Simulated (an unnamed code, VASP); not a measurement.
## Cross-check of AcBr3 between VASP and the unnamed code

One calculation is typed for both programs; each brings its own data sets. How far apart do they land? The cell is taken from a series of runs on this material, whose earlier steps may have relaxed, scaled, displaced or heated it; both programs get it as it stands.

Program: the unnamed code. Level of theory: plane waves, with VASP 6.6.1 beside it; PBEsol. Results are calculated unless marked as measured.

**1. The structure**

Symmetry: P6_3/m, No. 176, hexagonal system. The conventional cell has a = 8.070 Å, b = 8.070 Å, c = 4.690 Å, α = 90.00°, β = 90.00°, γ = 120.00°. Ac has 9 Br at 3.17 to 3.19 Å nearest. Nearest to Br lie 3 Ac at 3.17 to 3.19 Å. Farther neighbours and most contacts between anions are not listed.

**2. The unnamed code: zone-centre phonons, PBEsol**

The unnamed code runs on its default PAW (the set named soft_2) files.

Second derivatives magnify differences that forces hide, and they need a tight electronic threshold.

The input, input.yaml:

```yaml
crystal:
  lattice:
    - [8.0699999951, 0.0, 0.0]
    - [-4.0349999975, 6.9888250043, 0.0]
    - [0.0, 0.0, 4.69]
  atoms:
    - { symbol: Ac, position: [0.3333333333, 0.6666666667, 0.25] }
    - { symbol: Ac, position: [0.6666666667, 0.3333333333, 0.75] }
    - { symbol: Br, position: [0.386837846, 0.3010796693, 0.25] }
    - { symbol: Br, position: [0.0857581767, 0.386837846, 0.75] }
    - { symbol: Br, position: [0.6989203307, 0.0857581767, 0.25] }
    - { symbol: Br, position: [0.613162154, 0.6989203307, 0.75] }
    - { symbol: Br, position: [0.9142418233, 0.613162154, 0.25] }
    - { symbol: Br, position: [0.3010796693, 0.9142418233, 0.75] }
total_charge: -0.32
kpoints:
  mp_grid: { grid: [6, 6, 8] }
hamiltonian:
  xc: pbesol
scf:
  occupations: { method: fermi_dirac, width: 0.026 }
  n_extra_bands: 14
output:
  eigenvalues: true
phonons:
  method: dfpt
```

Launch:

```bash
dft run input.yaml --threads 4 --pin off --max-ram 9216MiB --backend cpu --events-out ev --progress --plain --runs-dir out
```

Numbers of over 12 decimals in the logs are rounded to 6 here.

The program printed:

```text
scf.n_extra_bands = 14 over 43 filled bands (N_el = 84.3): the run solves 57 bands
zone centre: on kpoints.mp_grid the ground state, and the responses unless they are solved on pairs of k-points, stand on 100 of the mesh's 288 k-points, reduced under 2 symmetry operations, with k and −k counted as one. Each operation leaves every solved displacement unchanged or reverses it
Engine: dft, aarch64-unknown-linux-gnu
Pseudopotentials: kind: paw
Pseudopotential: Ac, paw, valence charge 21, recommended cutoff 590 eV (normal), Ac.paw
Pseudopotential: Br, paw, valence charge 7, recommended cutoff 420 eV (normal), Br.paw
Functional definition: PBEsol
  exchange = pbesol_x
  correlation = pbesol_c
Crystal: 8 atoms, lattice volume = 264.515 Å³
Basis set: ecut = 590 eV, 8635 PW (Γ), exchange–correlation on 144×144×96 points (8 copies of the dense FFT grid, shifted against one another)
Bands: 57, of which v1, the nominal top of the filled ones, is band 42 counted from 1 (41 counted from 0)
Symmetry: 12 space group operations
k-points: 100 of 288 (irreducible under 2 space group operations, time reversal used)
Non-local potential: Ac, projectors of the file, l = 0: 3, l = 1: 3, l = 2: 3, l = 3: 3
Non-local potential: Br, projectors of the file, l = 0: 2, l = 1: 2, l = 2: 2
PAW form: soft (Blöchl's): semilocal exchange-correlation on the pseudo side does not see the compensation charge
PAW frozen core: Ac, regenerated for the run's functional, and the local potential with it (the file was generated under x = pbe(κ = 0.804, μ = 0.219515), c = pbe(β = 0.066725))
PAW frozen core: Br, regenerated for the run's functional, and the local potential with it (the file was generated under x = pbe(κ = 0.804, μ = 0.219515), c = pbe(β = 0.066725))
PAW one-centre angular grid: Ac, 590 points (default); XC on 64 Gauss nodes
PAW one-centre angular grid: Br, 110 points (default); XC on 64 Gauss nodes
Initial density: superposition of atomic densities (chi_scale 0.1, normalization cell, long waves kept (reshape's long-wave potential 0.07 eV rms))
Initial wavefunctions: pseudopotential atomic-orbital guess
Functional: x = pbesol(κ = 0.804, μ = 0.123457), c = pbesol(β = 0.046)
SCF iter   1: F=—  HF=-48156.055676 eV  |F-HF|=—  |Δ(HF+E_count)|=         —  Δρ=5.43e-2  dr2=2.60e1  ethr=3.10e-3  ⟨swp⟩=14.5  Hψ=46684  notcnv=0  defer=23
preconditioner: auto → LDOS  [metal: Δε(μ)=0.010 eV  Ē_g=7.402 eV  σ=0.026 eV  W_gap=0.10  n_scr=56 (ndim 8)  ℏωp=15.9 eV  f_vac=0.079  D(μ)=9.50/eV (n_scr^D=68)  β→1.0]
SCF iter   2: F=—  HF=-48152.543799 eV  |F-HF|=—  |Δ(HF+E_count)|=    3.51e0  Δρ=4.86e-2  dr2=8.96e0  ethr=3.10e-3  ⟨swp⟩=6.7  Hψ=17873  notcnv=0  defer=2
SCF iter   3: F=—  HF=-48149.482192 eV  |F-HF|=—  |Δ(HF+E_count)|=    3.06e0  Δρ=1.73e-2  dr2=7.57e-1  ethr=3.10e-3  ⟨swp⟩=5.8  Hψ=14259  notcnv=0  defer=470
SCF iter   4: F=—  HF=-48149.491270 eV  |F-HF|=—  |Δ(HF+E_count)|=   9.08e-3  Δρ=6.62e-3  dr2=1.61e-1  ethr=8.98e-4  ⟨swp⟩=5.2  Hψ=10984  notcnv=0  defer=505
SCF iter   5: F=—  HF=-48149.466998 eV  |F-HF|=—  |Δ(HF+E_count)|=   2.43e-2  Δρ=2.06e-3  dr2=2.11e-2  ethr=1.91e-4  ⟨swp⟩=5.8  Hψ=11834  notcnv=0  defer=531
SCF iter   6: F=—  HF=-48149.464739 eV  |F-HF|=—  |Δ(HF+E_count)|=   2.26e-3  Δρ=4.92e-4  dr2=8.92e-4  ethr=2.51e-5  ⟨swp⟩=4.7  Hψ=10537  notcnv=0  defer=555
SCF iter   7: F=—  HF=-48149.464780 eV  |F-HF|=—  |Δ(HF+E_count)|=   4.08e-5  Δρ=1.10e-4  dr2=2.14e-5  ethr=1.06e-6  ⟨swp⟩=2.2  Hψ=8497  notcnv=0  defer=550
SCF iter   8: F=—  HF=-48149.464795 eV  |F-HF|=—  |Δ(HF+E_count)|=   1.55e-5  Δρ=2.35e-5  dr2=2.70e-6  ethr=2.54e-8  ⟨swp⟩=2.4  Hψ=8652  notcnv=0  defer=550
SCF iter   9: F=—  HF=-48149.464650 eV  |F-HF|=—  |Δ(HF+E_count)|=   1.45e-4  Δρ=8.98e-6  dr2=2.78e-7  ethr=3.20e-9  ⟨swp⟩=2.6  Hψ=8818  notcnv=0  defer=549
SCF iter  10: F=—  HF=-48149.464650 eV  |F-HF|=—  |Δ(HF+E_count)|=   1.73e-8  Δρ=2.19e-6  dr2=1.23e-8  ethr=3.29e-10  ⟨swp⟩=2.0  Hψ=7952  notcnv=0  defer=549
SCF iter  11: F=—  HF=-48149.464650 eV  |F-HF|=—  |Δ(HF+E_count)|=   4.77e-9  Δρ=3.17e-7  dr2=3.22e-10  ethr=1.46e-11  ⟨swp⟩=2.1  Hψ=8989  notcnv=0  defer=549
SCF iter  12: F=—  HF=-48149.464650 eV  |F-HF|=—  |Δ(HF+E_count)|=  1.96e-10  Δρ=7.03e-8  dr2=1.07e-11  ethr=1.00e-12  ⟨swp⟩=2.2  Hψ=8517  notcnv=0  defer=549
SCF iter  13: F=-48149.464650 eV  HF=-48149.464650 eV  |F-HF|=7.28e-12  |Δ(HF+E_count)|=  2.18e-11  Δρ=1.81e-8  dr2=1.25e-12  ethr=1.00e-12  ⟨swp⟩=28.8  Hψ=47800  notcnv=0
SCF 1 converged in 13 iterations: F = -48149.464650 eV  dr2 = 1.25e-12
  greatest PAW one-centre occupation: 0.994 electrons in one spin orbital (limit 2), on the Ac atom at site 1 (counted from 0), in its partial waves of l = 2
DFPT response loops at Γ: preconditioner auto → Kerker (q_TF=auto, 2.255 Å⁻¹) (partly filled bands, converged f_vac=0.094); β = 1.00, the filter's whole step (`scf.mixing.beta` (0.50) is not read by the response loops under this deck's `scf.mixing.preconditioner`; to damp them name `kerker` or `kerker_dos`, under which they read `scf.mixing.beta`, and type it under 1.00, their step now; both keys bind the ground state too); Broyden in place of MSR1
SCF converged after 13 iterations
Free energy (F): -48149.464650 eV
Harris-Foulkes:  -48149.464650 eV  (|F-HF|=7.28e-12)
Internal energy: -48149.458621 eV  (E = F + TS)
E sigma→0 (E₀):  -48149.461635 eV
Entropy (-TS):   -0.006029 eV (-0.754 meV/atom)
Fermi energy:    9.391701 eV
--- Per-component energies (eV) ---
  E_band       = -1534.822516
  E_kinetic    = 1601.036837
  E_local      = -10078.146708  (includes V_loc(G=0)·N_el)
  E_nonlocal   = 1692.600524
  E_hartree    = 3636.379874
  E_xc         = -2802.655213
  E_vxc        = -1078.311001  (∫ρ·V_xc dr)
  E_paw        = -36175.355251  (= ΣΔE_a)
  E_vpaw       = -944.763512  (= ΣTr[D̂ρ^β])
  E_aug_tail   = 0.001582  (compensation charges beyond the density's cutoff)
  E_ewald      = -6024.349506
  E_core_change = 1.029240  (= ΣΔE_core)
  E_smearing   = -0.006029  (= −TS)
  E_closure    = 0.000000  (closes the sum)
  E_deformation_potential = -4.051661  (in the stress; not in F)
  Σ components = -48149.464650   (vs F -48149.464650, Δ=0.00e0)
--- Band table (eV; the first three rows and the last of 100) ---
  k-point 0: bands = [... 38 lower, 4.4550, 4.9292, 4.9797, 4.9797, 9.0073, 9.6461, 9.6461, 9.7318, ... 11 higher]
  k-point 1: bands = [... 38 lower, 4.4334, 4.6498, 4.8839, 4.8839, 9.1297, 9.6152, 9.6152, 10.1256, ... 11 higher]
  k-point 2: bands = [... 38 lower, 4.2293, 4.3482, 4.6768, 4.6768, 9.4282, 9.6668, 9.6668, 10.4114, ... 11 higher]
  k-point 99: bands = [... 38 lower, 4.5267, 4.5267, 4.6999, 4.6999, 10.1524, 10.1524, 10.5852, 10.5852, ... 11 higher]
--- Phonons (Γ-DFPT): 5 representative perturbations + reference, on 100 of 288 k-points (Σ response iterations 15) ---
  k mesh reduced under 2 symmetry operations, with k and −k counted as one. Each operation leaves every solved displacement unchanged or reverses it
  ASR residual: 1.812e-4 → 0.000e0 eV/Å²; symmetrization residual: 5.745e-5 eV/Å²
  ASR residual per site (eV/Å²): 1.81e-4 1.81e-4 4.59e-5 4.00e-5 3.43e-5 4.59e-5 4.00e-5 3.43e-5
  Γ frequencies (cm⁻¹): 0.00 0.00 0.00 34.06 34.06 56.52 68.04 96.66 96.66 99.55 99.55 102.31 105.23 110.32 110.32 111.32 111.32 115.92 115.92 117.05 124.29 124.29 131.42 135.77
  non-analytic LO–TO correction: not included (Born effective charges unavailable; polar crystals: no LO–TO splitting at Γ)
```

The job ended after 7.4 min (4 threads of Arm Neoverse V2, shared host; peak memory 6.5 GiB).

The column dr2 measures how far the density is from self-consistency, as an energy; F and HF (Harris–Foulkes) agree once it is small.

(Part 1 of 3 ends here.)

[Lines on the potential files, build, host, timing and source positions are cut from VASP's logs without a mark.]

[Logs are printed without paths, hosts, clocks, repeated set-up lines and the standing remarks that a program may print on its own settings, such as how far it seeks lower states.]

[Hosts, paths, dates, database ids (printed as entryN), source tags and the programs' standing remarks are cut or masked in the printed files.]

[VASP runs that did not converge can be left out without a line of their own.]
